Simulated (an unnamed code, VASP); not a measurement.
## Cross-check of TaN between VASP and the unnamed code

Wanted: the spread between two codes on one cell, functional and k mesh. The cell is taken from a series of runs on this material, whose earlier steps may have relaxed, scaled, displaced or heated it; both programs get it as it stands.

Main program and level: unnamed code; plane waves, with VASP 6.6.1 beside it; PBEsol.

## (1) Starting point

It takes space group P-62m (No. 189, hexagonal). Conventional cell: a = 5.166 Å, b = 5.166 Å, c = 2.925 Å, α = 90.00°, β = 90.00°, γ = 120.00°. N has 5 Ta at 2.03 to 2.16 Å nearest. Nearest to Ta lie 6 N at 2.16 Å. Nearest to Ta lie 3 N at 2.03 Å. Farther neighbours and most contacts between anions are not listed.

Coordinates:

```
N Ta
1.0
     5.16586    0.00000    0.00000
    -2.58293    4.47376    0.00000
     0.00000    0.00000    2.92498
N Ta
3 3
Cartesian
  2.0348 0.0000 0.0000
  1.5655 2.7116 0.0000
  -1.0174 1.7622 0.0000
  0.0000 2.9825 1.4625
  2.5829 1.4913 1.4625
  0.0000 0.0000 0.0000
```

## (2) the unnamed code: zone-centre phonons, PBEsol

The unnamed code runs on its PAW soft_1 files.

Second derivatives magnify differences that forces hide, and they need a tight electronic threshold.

input.yaml

```yaml
crystal:
  lattice:
    - [5.1658570985, 0.0, 0.0]
    - [-2.5829285493, 4.4737634796, 0.0]
    - [0.0, 0.0, 2.9249816122]
  atoms:
    - { symbol: "N", position: [0.3938906645, -4.3e-09, 0.0] }
    - { symbol: "N", position: [0.6061093472, 0.6061093472, 0.0] }
    - { symbol: "N", position: [-4.3e-09, 0.3938906645, 0.0] }
    - { symbol: Ta, position: [0.3333333172, 0.6666666629, 0.5] }
    - { symbol: Ta, position: [0.6666666629, 0.3333333172, 0.5] }
    - { symbol: Ta, position: [1.26e-08, 1.26e-08, 0.0] }
kpoints:
  mp_grid: { grid: [9, 9, 12] }
hamiltonian:
  xc: pbesol
  pseudopotentials: { kind: paw, paw: { folder: soft_1 }, xc_functional: pbe }
scf:
  occupations: { method: methfessel_paxton, width: 0.2 }
output:
  eigenvalues: true
phonons:
  method: dfpt
```

The run is started by

```console
dft run input.yaml --threads 8 --pin off --max-ram 16384MiB --backend cpu --events-out ev --progress --plain --runs-dir out
```

Numbers of over 12 decimals in the logs are rounded to 6 here.

Log:

```text
zone centre: on kpoints.mp_grid the ground state, and the responses unless they are solved on pairs of k-points, stand on 287 of the mesh's 972 k-points, reduced under 2 symmetry operations, with k and −k counted as one. Each operation leaves every solved displacement unchanged or reverses it
Engine: dft, aarch64-unknown-linux-gnu
Pseudopotentials: kind: paw
Pseudopotential: N, paw, valence charge 5, recommended cutoff 420 eV (normal), soft_1/N.paw
Pseudopotential: Ta, paw, valence charge 13, recommended cutoff 420 eV (normal), soft_1/Ta.paw
Functional definition: PBEsol
  exchange = pbesol_x
  correlation = pbesol_c
Crystal: 6 atoms, lattice volume = 67.599 Å³
Basis set: ecut = 420 eV, 1287 PW (Γ), exchange–correlation on 72×72×40 points (8 copies of the dense FFT grid, shifted against one another)
Bands: 33, of which v1, the nominal top of the filled ones, is band 27 counted from 1 (26 counted from 0)
Symmetry: 12 space group operations
k-points: 287 of 972 (irreducible under 2 space group operations, time reversal used)
Non-local potential: N, projectors of the file, l = 0: 2, l = 1: 2, l = 2: 1
Non-local potential: Ta, projectors of the file, l = 0: 3, l = 1: 2, l = 2: 2, l = 3: 1
PAW form: soft (Blöchl's): semilocal exchange-correlation on the pseudo side does not see the compensation charge
PAW frozen core: N, regenerated for the run's functional, and the local potential with it (the file was generated under x = pbe(κ = 0.804, μ = 0.219515), c = pbe(β = 0.066725))
PAW frozen core: Ta, regenerated for the run's functional, and the local potential with it (the file was generated under x = pbe(κ = 0.804, μ = 0.219515), c = pbe(β = 0.066725))
PAW one-centre angular grid: N, 110 points (default); XC on 64 Gauss nodes
PAW one-centre angular grid: Ta, 590 points (default); XC on 64 Gauss nodes
Initial density: superposition of atomic densities (chi_scale 0.1, normalization cell, long waves kept (reshape's long-wave potential 0.01 eV rms))
Initial wavefunctions: pseudopotential atomic-orbital guess
Functional: x = pbesol(κ = 0.804, μ = 0.123457), c = pbesol(β = 0.046)
SCF iter   1: F=—  HF=-30566.407276 eV  |F-HF|=—  |Δ(HF+E_count)|=         —  Δρ=6.43e-2  dr2=3.43e0  ethr=3.10e-3  ⟨swp⟩=4.6  Hψ=36901  notcnv=0
preconditioner: auto → Resta (q_TF=auto, 2.628 Å⁻¹)  ε∞=7.2  [insulator: Δε(μ)=0.134 eV  Ē_g=9.906 eV  σ=0.200 eV  W_gap=0.53  n_scr=26 (ndim 8)  ℏωp=24.7 eV  f_vac=0.000  D(μ)=0.23/eV (n_scr^D=0)  ε∞_Penn≈7.2]
SCF iter   2: F=—  HF=-30565.768419 eV  |F-HF|=—  |Δ(HF+E_count)|=   6.39e-1  S|Δr|=    0.00e0  Δρ=3.11e-2  dr2=3.10e-1  ethr=3.10e-3  ⟨swp⟩=2.0  Hψ=16922  notcnv=0  defer=297
preconditioner: auto → Kerker (q_TF=auto, 2.628 Å⁻¹)  [metal: Δε(μ)=0.029 eV  Ē_g=9.576 eV  σ=0.200 eV  W_gap=0.12  n_scr=26 (ndim 8)  ℏωp=24.7 eV  f_vac=0.000  D(μ)=0.32/eV (n_scr^D=0)]
SCF iter   3: F=—  HF=-30565.742958 eV  |F-HF|=—  |Δ(HF+E_count)|=   2.55e-2  S|Δr|=    0.00e0  Δρ=1.48e-2  dr2=7.90e-2  ethr=5.74e-4  ⟨swp⟩=1.0  Hψ=9174  notcnv=0  defer=297
SCF iter   4: F=—  HF=-30565.734907 eV  |F-HF|=—  |Δ(HF+E_count)|=   8.05e-3  S|Δr|=    0.00e0  Δρ=1.98e-3  dr2=2.73e-3  ethr=1.46e-4  ⟨swp⟩=2.4  Hψ=13779  notcnv=0  defer=297
SCF iter   5: F=—  HF=-30565.734511 eV  |F-HF|=—  |Δ(HF+E_count)|=   3.96e-4  S|Δr|=    0.00e0  Δρ=7.43e-4  dr2=3.79e-4  ethr=5.06e-6  ⟨swp⟩=2.3  Hψ=13095  notcnv=0  defer=287
SCF iter   6: F=—  HF=-30565.734429 eV  |F-HF|=—  |Δ(HF+E_count)|=   8.20e-5  S|Δr|=    0.00e0  Δρ=1.35e-4  dr2=1.44e-5  ethr=7.01e-7  ⟨swp⟩=2.0  Hψ=13201  notcnv=0  defer=287
SCF iter   7: F=—  HF=-30565.734427 eV  |F-HF|=—  |Δ(HF+E_count)|=   1.81e-6  S|Δr|=    0.00e0  Δρ=2.29e-5  dr2=3.61e-7  ethr=2.67e-8  ⟨swp⟩=2.0  Hψ=13449  notcnv=0  defer=287
SCF iter   8: F=—  HF=-30565.734432 eV  |F-HF|=—  |Δ(HF+E_count)|=   4.38e-6  S|Δr|=    0.00e0  Δρ=4.40e-6  dr2=1.40e-8  ethr=6.68e-10  ⟨swp⟩=2.0  Hψ=13078  notcnv=0  defer=287
SCF iter   9: F=—  HF=-30565.734432 eV  |F-HF|=—  |Δ(HF+E_count)|=   2.18e-9  S|Δr|=    0.00e0  Δρ=8.06e-7  dr2=4.27e-10  ethr=2.60e-11  ⟨swp⟩=2.0  Hψ=13336  notcnv=0  defer=287
SCF iter  10: F=-30565.734432 eV  HF=-30565.734432 eV  |F-HF|=0.00e0  |Δ(HF+E_count)|=  4.00e-11  S|Δr|=    0.00e0  Δρ=1.23e-7  dr2=4.53e-12  ethr=1.00e-12  ⟨swp⟩=9.4  Hψ=52316  notcnv=0
SCF 1 converged in 10 iterations: F = -30565.734432 eV  dr2 = 4.53e-12
  greatest PAW one-centre occupation: 0.999 electrons in one spin orbital (limit 2), on the Ta atom at site 4 (counted from 0), in its partial waves of l = 0
DFPT response loops at Γ: preconditioner auto → Kerker (q_TF=auto, 2.628 Å⁻¹) (partly filled bands, converged f_vac=0.000); β = 1.00, the filter's whole step (`scf.mixing.beta` (0.50) is not read by the response loops under this deck's `scf.mixing.preconditioner`; to damp them name `kerker` or `kerker_dos`, under which they read `scf.mixing.beta`, and type it under 1.00, their step now; both keys bind the ground state too); Broyden in place of MSR1
SCF converged after 10 iterations
Stability not checked: this state was not tested for a lower state beside it, because cold or Methfessel-Paxton smearing, or corrected tetrahedra, fill the levels in a way that the test cannot read (fill_not_monotonic; see scf.lower_state_search)
Free energy (F): -30565.734432 eV
Harris-Foulkes:  -30565.734432 eV  (|F-HF|=0.00e0)
Internal energy: -30565.737995 eV  (E = F + TS)
E sigma→0 (E₀):  -30565.735322 eV
Entropy (-TS):   0.003563 eV (0.594 meV/atom)
Fermi energy:    19.672085 eV
Step filling:    the computed levels leave a gap of 0.0657 eV = 0.3 smearing widths at the electron count; against every level under it full and every level over it empty, smearing changes F+E_penalty+E_count by +0.891 meV and its σ→0 estimate by +4.47e-4 meV
--- Per-component energies (eV) ---
  E_band       = -223.201977
  E_kinetic    = 1568.722557
  E_local      = -1977.592947  (includes V_loc(G=0)·N_el)
  E_nonlocal   = 80.094058
  E_hartree    = 705.319302
  E_xc         = -1135.568748
  E_vxc        = -928.662477  (∫ρ·V_xc dr)
  E_paw        = -24914.305819  (= ΣΔE_a)
  E_vpaw       = -376.404553  (= ΣTr[D̂ρ^β])
  E_aug_tail   = 0.002770  (compensation charges beyond the density's cutoff)
  E_ewald      = -4893.134603
  E_core_change = 0.725435  (= ΣΔE_core)
  E_smearing   = 0.003563  (= −TS)
  E_closure    = -0.000000  (closes the sum)
  Σ components = -30565.734432   (vs F -30565.734432, Δ=0.00e0)
--- Band table (eV; the first three rows and the last of 287) ---
  k-point 0: bands = [... 23 lower, 15.3306, 16.1973, 17.7617, 18.7030, 18.7030, 20.0828, 20.0828, 21.4758, ... 2 higher]
  k-point 1: bands = [... 23 lower, 14.9007, 16.4903, 18.0934, 18.3374, 18.3374, 20.5450, 20.5450, 21.5308, ... 2 higher]
  k-point 2: bands = [... 23 lower, 14.4301, 17.2353, 17.9122, 17.9122, 18.8845, 21.0451, 21.0451, 21.5404, ... 2 higher]
  k-point 286: bands = [... 23 lower, 15.5965, 16.3917, 17.4524, 18.5980, 20.7587, 21.2211, 22.4253, 22.4705, ... 2 higher]
--- Phonons (Γ-DFPT): 7 representative perturbations + reference, on 287 of 972 k-points (Σ response iterations 22) ---
  k mesh reduced under 2 symmetry operations, with k and −k counted as one. Each operation leaves every solved displacement unchanged or reverses it
  ASR residual: 3.955e-5 → 0.000e0 eV/Å²; symmetrization residual: 3.449e-6 eV/Å²
  ASR residual per site (eV/Å²): 3.40e-5 3.26e-5 3.26e-5 3.95e-5 3.95e-5 3.94e-5
  Γ frequencies (cm⁻¹): 0.00 0.00 0.00 147.36 185.92 189.87 189.87 230.42 230.42 570.10 570.10 584.44 592.00 592.00 621.76 655.00 655.00 701.30
  non-analytic LO–TO correction: not included (Born effective charges unavailable; polar crystals: no LO–TO splitting at Γ)
```

The job ended after 65 s (8 threads of Arm Neoverse V2, shared host; peak memory 2.2 GiB).

[end of part 1 of 3]

[Lines on the potential files, build, host, timing and source positions are cut from VASP's logs without a mark.]

[Logs are printed without paths, hosts, clocks, repeated set-up lines and the standing remarks that a program may print on its own settings, such as how far it seeks lower states.]

[Hosts, paths, dates, database ids (printed as entryN), source tags and the programs' standing remarks are cut or masked in the printed files.]

[VASP runs that did not converge can be left out without a line of their own.]
